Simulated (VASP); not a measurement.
# Hf2Ga (I4/mcm) in VASP: notebook

Hf2Ga is run at these levels: PBEsol; tasks: relaxation of cell and atoms.

All numbers are computed with VASP 6.6.1; they aren't measurements. Logs are shortened: lines on timing, memory, paths and dates and some standing lists are left out, and cuts for length are marked.

**1. The cell of the first run**

The structure is tetragonal, space group I4/mcm (No. 140). Conventional cell: a = 6.225 Å, b = 6.225 Å, c = 4.970 Å, α = 90.00°, β = 90.00°, γ = 90.00°. Hf (site symmetry m2m) has 4 Ga at 2.67 Å and 11 Hf at 2.70 to 3.34 Å within 3.5 Å. Within 3.3 Å of Ga (site symmetry 422) lie 2 Ga at 2.48 Å and 8 Hf at 2.67 Å.

**2. Relaxation of cell and atoms, PBEsol, target pressure 30 GPa, at which the enthalpy is minimised**

File INCAR:

```
PREC = Accurate
ENCUT = 600
EDIFF = 1E-7
ISMEAR = 0
SIGMA = 0.1
LREAL = False
LASPH = True
NELM = 80
ALGO = Fast
ISIF = 3
LWAVE = False
LCHARG = False
GGA = PS
IBRION = 2
NSW = 70
EDIFFG = -0.008
PSTRESS = 300.0
```

File KPOINTS:

```
regular mesh
0
Gamma
  10 10 10
```

File POSCAR:

```
Hf2Ga
1.0
   -3.1126539296      3.1126539296      2.4849952312
    3.1126539296     -3.1126539296      2.4849952312
    3.1126539296      3.1126539296     -2.4849952312
Hf Ga
4 2
Direct
    0.1531484088      0.6531484088      0.8062968177
    0.6531484088      0.8468515912      0.5000000000
    0.8468515912      0.3468515912      0.1937031823
    0.3468515912      0.1531484088      0.5000000000
    0.7500000000      0.7500000000      0.0000000000
    0.2500000000      0.2500000000      0.0000000000
```

Potentials or basis: VASP PAW PBE potentials, release 64 (Hf_pv, Ga_d).

Run with:

```sh
$ cat potpaw_PBE.64/Hf_pv/POTCAR potpaw_PBE.64/Ga_d/POTCAR > POTCAR
$ mpirun -np 1 vasp_std > vasp.out
```

OUTCAR:

```text
PREC = Accurate
   ENCUT = 600
   EDIFF = 1E-7
   ISMEAR = 0
   LREAL = False
   LASPH = True
   NELM = 80
   ISIF = 3
   GGA = PS
   IBRION = 2
   NSW = 70
   EDIFFG = -0.008
   PSTRESS = 300.0

 ion  position               nearest neighbor table
   1  0.153  0.653  0.806-   5 2.67   6 2.67   5 2.67   6 2.67   3 2.70   3 3.01   3 3.01   2 3.13
                             4 3.13   4 3.13   2 3.13   2 3.34   4 3.34   4 3.34   2 3.34
   2  0.653  0.847  0.500-   6 2.67   5 2.67   5 2.67   6 2.67   4 2.70   4 3.01   4 3.01   1 3.13
                             3 3.13   1 3.13   3 3.13   1 3.34   3 3.34   3 3.34   1 3.34
   3  0.847  0.347  0.194-   5 2.67   6 2.67   5 2.67   6 2.67   1 2.70   1 3.01   1 3.01   4 3.13
                             2 3.13   2 3.13   4 3.13   4 3.34   2 3.34   4 3.34   2 3.34
   4  0.347  0.153  0.500-   5 2.67   6 2.67   6 2.67   5 2.67   2 2.70   2 3.01   2 3.01   1 3.13
                             3 3.13   1 3.13   3 3.13   1 3.34   3 3.34   1 3.34   3 3.34
   5  0.750  0.750  0.000-   6 2.48   6 2.48   1 2.67   3 2.67   1 2.67   3 2.67   2 2.67   4 2.67
                             4 2.67   2 2.67
   6  0.250  0.250  0.000-   5 2.48   5 2.48   1 2.67   3 2.67   1 2.67   3 2.67   4 2.67   4 2.67
                             2 2.67   2 2.67

  LATTYP: Found a body centered tetragonal cell.
 ALAT       =     6.2253078592
 C/A-ratio  =     0.7983525594

  Lattice vectors:

 A1 = (  -3.1126539296,   3.1126539296,   2.4849952312)
 A2 = (   3.1126539296,  -3.1126539296,   2.4849952312)
 A3 = (   3.1126539296,   3.1126539296,  -2.4849952312)

Analysis of symmetry for initial positions (statically):
=====================================================================
 Subroutine PRICEL returns:
 Original cell was already a primitive cell.

 Routine SETGRP: Setting up the symmetry group for a
 body centered tetragonal supercell.

 Subroutine GETGRP returns: Found 16 space group operations
 (whereof  8 operations were pure point group operations)
 out of a pool of 16 trial point group operations.

The static configuration has the point symmetry C_4h.
 The point group associated with its full space group is D_4h.

Analysis of symmetry for dynamics (positions and initial velocities):
=====================================================================
 Subroutine PRICEL returns:
 Original cell was already a primitive cell.

 Routine SETGRP: Setting up the symmetry group for a
 body centered tetragonal supercell.

 Subroutine GETGRP returns: Found 16 space group operations
 (whereof  8 operations were pure point group operations)
 out of a pool of 16 trial point group operations.

The dynamic configuration has the point symmetry C_4h.
 The point group associated with its full space group is D_4h.

 Subroutine INISYM returns: Found 16 space group operations
 (whereof  8 operations are pure point group operations),
 and found     1 'primitive' translations

----------------------------------------------------------------------------------------

                                     Primitive cell

  volume of cell :      96.3046

  direct lattice vectors                    reciprocal lattice vectors
    -3.112653930  3.112653930  2.484995231     0.000000000  0.160634626  0.201207630
     3.112653930 -3.112653930  2.484995231     0.160634626  0.000000000  0.201207630
     3.112653930  3.112653930 -2.484995231     0.160634626  0.160634626  0.000000000

  length of vectors
     5.054941174  5.054941174  5.054941174     0.257464548  0.257464548  0.227171667

  position of ions in fractional coordinates (direct lattice)
     0.153148409  0.653148409  0.806296818
     0.653148409  0.846851591  0.500000000
     0.846851591  0.346851591  0.193703182
     0.346851591  0.153148409  0.500000000
     0.750000000  0.750000000  0.000000000
     0.250000000  0.250000000  0.000000000

  ion indices of the primitive-cell ions
   primitive index   ion index
                 1           1
                 2           2
                 3           3
                 4           4
                 5           5
                 6           6

----------------------------------------------------------------------------------------

 KPOINTS: regular mesh

Automatic generation of k-mesh.
 Grid dimensions read from file:
 generate k-points for:   10   10   10

 Generating k-lattice:

  Cartesian coordinates                     Fractional coordinates (reciprocal lattice)
     0.000000000  0.016063463  0.020120763     0.100000000  0.000000000  0.000000000
     0.016063463  0.000000000  0.020120763     0.000000000  0.100000000  0.000000000
     0.016063463  0.016063463  0.000000000     0.000000000  0.000000000  0.100000000

  Length of vectors
     0.025746455  0.025746455  0.022717167

  Shift w.r.t. Gamma in fractional coordinates (k-lattice)
     0.000000000  0.000000000  0.000000000

 Subroutine IBZKPT returns following result:
 ===========================================

 Found    102 irreducible k-points:

 Following reciprocal coordinates:
            Coordinates               Weight
  0.000000  0.000000  0.000000      1.000000
  0.100000  0.000000  0.000000      8.000000
  0.200000  0.000000  0.000000      8.000000
  0.300000  0.000000 -0.000000      8.000000
  0.400000 -0.000000  0.000000      8.000000
  0.500000  0.000000  0.000000      4.000000
[... 16 lines left out ...]
  0.300000  0.300000 -0.000000      8.000000
  0.400000  0.300000 -0.000000     16.000000
 [... further k-points ...]
   k-points           NKPTS =    102   k-points in BZ     NKDIM =    102   number of bands    NBANDS=     39
   number of dos      NEDOS =    301   number of ions     NIONS =      6
   total plane-waves  NPLWV =  64000
   dimension x,y,z NGX =    40 NGY =   40 NGZ =   40
   dimension x,y,z NGXF=    80 NGYF=   80 NGZF=   80
   ions per type =               4   2
   NGX,Y,Z   is equivalent  to a cutoff of  13.16, 13.16, 13.16 a.u.
   NGXF,Y,Z  is equivalent  to a cutoff of  26.31, 26.31, 26.31 a.u.
 SYSTEM =  unknown system
   PREC   = accura    normal or accurate (medium, high low for compatibility)
   ISTART =      0    job   : 0-new  1-cont  2-samecut
   ICHARG =      2    charge: 1-file 2-atom 10-const
   ISPIN  =      1    spin polarized calculation?
   LNONCOLLINEAR =      F non collinear calculations
   LSORBIT =      F    spin-orbit coupling
   LASPH  =      T    aspherical Exc in radial PAW
   ENCUT  =  600.0 eV  44.10 Ry    6.64 a.u.  10.10 10.10 10.10*2*pi/ulx,y,z
   NELM   =     80;   NELMIN=  2; NELMDL= -5     # of ELM steps
   EDIFF  = 0.1E-06   stopping-criterion for ELM
   LREAL  =      F    real-space projection
   EDIFFG = -.8E-02   stopping-criterion for IOM
   NSW    =     70    number of steps for IOM
   IBRION =      2    ionic relax: 0-MD 1-quasi-New 2-CG
   NFREE  =      1    steps in history (QN), initial steepest desc. (CG)
   ISIF   =      3    stress and relaxation
   ISYM   =      2    0-nonsym 1-usesym 2-fastsym
   POTIM  = 0.5000    time-step for ionic-motion
   TEBEG  =    0.0;   TEEND  =   0.0 temperature during run
   PSTRESS=  300.0 pullay stress
   NELECT =      66.0000    total number of electrons
   NUPDOWN=      -1.0000    fix difference up-down
   EMIN   =  10.00;   EMAX   =-10.00  energy-range for DOS
   EFERMI =   0.00;   METHOD = LEGACY
   ISMEAR =     0;   SIGMA  =   0.10  broadening in eV -4-tet -1-fermi 0-gaus
   EFERMI_NEDOS =   21; number of points for ismear=-14 and -15
   IALGO  =     68    algorithm
   IMIX   =      4    mixing-type and parameters
     AMIX     =   0.40;   BMIX     =  1.00
     AMIX_MAG =   1.60;   BMIX_MAG =  1.00
  volume/ion in A,a.u.               =      16.05       108.32
  Fermi-wavevector in a.u.,A,eV,Ry     =   1.443357  2.727549 28.344734  2.083279
  Thomas-Fermi vector in A             =   2.561774
   LORBIT       =      0    0 simple, 1 ext, 2 COOP (PROOUT), +10 PAW based schemes
   GGA     = PS    functional components
   LHFCALC =     F    Hartree Fock is set to
   AEXX    =    0.0000 exact exchange contribution
   IVDW    =     0    specifies the selected vdW correction
   LEPSILON=     F    determine dielectric tensor
   LRPA    =     F    only Hartree local field effects (RPA)
 conjugate gradient relaxation of ions
 non-spin polarized calculation
 RMM-DIIS sequential band-by-band and
 Gauss-broadening in eV      SIGMA  =   0.10
  energy-cutoff  :      600.00
  volume of cell :       96.30
 maximum number of plane-waves:      3242
   NGX = 21   NGY = 21   NGZ = 21

--------------------------------------- Ionic step        1  -------------------------------------------

 number of electron      66.0000002 magnetization

 Free energy of the ion-electron system (eV)
  ---------------------------------------------------
  ext. energy  EPLUGINS =         0.00000000
  ---------------------------------------------------
  free energy    TOTEN  =       -49.84821740 eV

  energy without entropy =      -49.82702295  energy(sigma->0) =      -49.83762018

------------------------ aborting loop because EDIFF is reached ----------------------------------------

  FORCE on cell =-STRESS in cart. coord.  units (eV):
  Direction    XX          YY          ZZ          XY          YZ          ZX
  --------------------------------------------------------------------------------------
  -------------------------------------------------------------------------------------
  Total       18.3689001     18.3689001     18.2840321      0.0000000      0.0000000      0.0000000
  in kB      305.5951859    305.5951859    304.1832746      0.0000000      0.0000000      0.0000000
  external PRESSURE =       5.1245488 kB  Pullay stress =     300.0000000 kB
[... 237 lines left out ...]
  enthalpy is  TOTEN    =       -31.8186352125 eV   P V=       18.0627749841

--------------------------------------- Ionic step        7  -------------------------------------------

 number of electron      66.0000005 magnetization

 Free energy of the ion-electron system (eV)
  ---------------------------------------------------
  ext. energy  EPLUGINS =         0.00000000
  ---------------------------------------------------
  free energy    TOTEN  =       -49.87996170 eV

  energy without entropy =      -49.85889853  energy(sigma->0) =      -49.86943011

 E-fermi :   6.3806     XC(G=0): -12.7059

 val. band max:        6.3603294653   @ k =  -0.3000   0.5000   0.2000
 cond. band min:       6.4052102884   @ k =  -0.2000  -0.3000   0.2000
 fundamental gap:      0.0448808231
 Fermi energy:         6.3805677934

 k-point     1 :       0.0000    0.0000    0.0000
  band No.  band energies     occupation
      1     -23.6166      2.00000
      2     -23.6138      2.00000
      3     -23.2335      2.00000
      4     -23.2335      2.00000
      5     -23.1471      2.00000
      6     -23.1471      2.00000
[... 997 lines left out ...]
     38       9.7842      0.00000
     39      10.0407      0.00000

 [... further k-points ...]
[... 5 lines left out ...]
  --------------------------------------------------------------------------------------
  -------------------------------------------------------------------------------------
  Total       18.0882888     18.0882888     18.0211718      0.0000000      0.0000000      0.0000000
  in kB      300.4485684    300.4485684    299.3337471      0.0000000      0.0000000      0.0000000
  external PRESSURE =       0.0769613 kB  Pullay stress =     300.0000000 kB
[... 21 lines left out ...]
  FREE ENERGIE OF THE ION-ELECTRON SYSTEM (eV)
  ---------------------------------------------------
  free  energy   TOTEN  =       -49.8799616998 eV

  energy  without entropy=      -49.8588985253  energy(sigma->0) =      -49.86943011

  enthalpy is  TOTEN    =       -31.8186786038 eV   P V=       18.0612830959

 reached required accuracy - stopping structural energy minimisation
```

Wall time 82 min (1 thread of Intel Xeon 8259CL, shared host); peak memory 0.54 GiB.

Results:

- Free energy: -49.8800 eV
- Relaxed volume: 16.08 Å³/atom
- Relaxed cell: a = 5.058 Å, b = 5.058 Å, c = 5.058 Å, α = 103.95°, β = 103.95°, γ = 121.19°
- Space group after relaxing (to 0.1 Å): I4/mcm (No. 140)
- Energy change on relaxing (the run minimises the enthalpy): -5.3 meV/atom
- Ionic steps: 7
- Pressure after relaxing: 30.0 GPa
- Band gap on the k mesh: zero (bands 33 and 34 overlap by 1.31 eV)

Stress tensor (GPa, compression positive):
```
30.04  0.00  0.00
 0.00 30.04  0.00
 0.00  0.00 29.93
```

The path:
```csv
step,energy change (eV),largest force (eV/Å),pressure (GPa),volume (Å³)
1,0.0000,0.1722,30.51,96.30
2,-0.1349,0.0262,28.68,97.02
3,-0.0747,0.0656,29.50,96.69
4,-0.0024,0.0509,30.41,96.30
5,-0.0322,0.0028,30.03,96.46
6,-0.0332,0.0014,29.99,96.47
7,-0.0317,0.0011,30.01,96.46
```

Final structure:
```
CELL_PARAMETERS angstrom
-3.11600 3.11600 2.48361
3.11600 -3.11600 2.48361
3.11600 3.11600 -2.48361
ATOMIC_POSITIONS crystal
Hf 0.15226 0.65226 0.80453
Hf 0.65226 0.84774 0.50000
Hf 0.84774 0.34774 0.19547
Hf 0.34774 0.15226 0.50000
Ga 0.75000 0.75000 0.00000
Ga 0.25000 0.25000 0.00000
```

Levels at points of the mesh, in eV from the Fermi level:
```
           k point  band 30  band 31  band 32  band 33  band 34  band 35  band 36  band 37
(0.00, 0.00, 0.00)    -1.16    -1.08    -0.56    -0.53    -0.53     2.32     2.61     2.96
(0.50, 0.00, 0.00)    -0.56    -0.47    -0.47     0.31     0.31     0.91     0.91     2.86
(0.50, 0.50, 0.00)    -1.33    -1.16    -1.06     0.20     0.38     1.91     2.18     2.44
(0.50, 0.50, 0.50)    -1.29    -0.46    -0.42     0.18     0.76     1.04     1.04     2.21
```

Caveat: the cell is relaxed towards a set pressure, so the run minimises the enthalpy, not the energy; the PAW data sets were made with another functional, which shifts forces and pressure a little; spin-orbit coupling is left out, which moves the levels of the heavy elements.

(Continued in part 2 of 2.)

The gap in the log of VASP goes by the Fermi energy; the results here count the filled bands.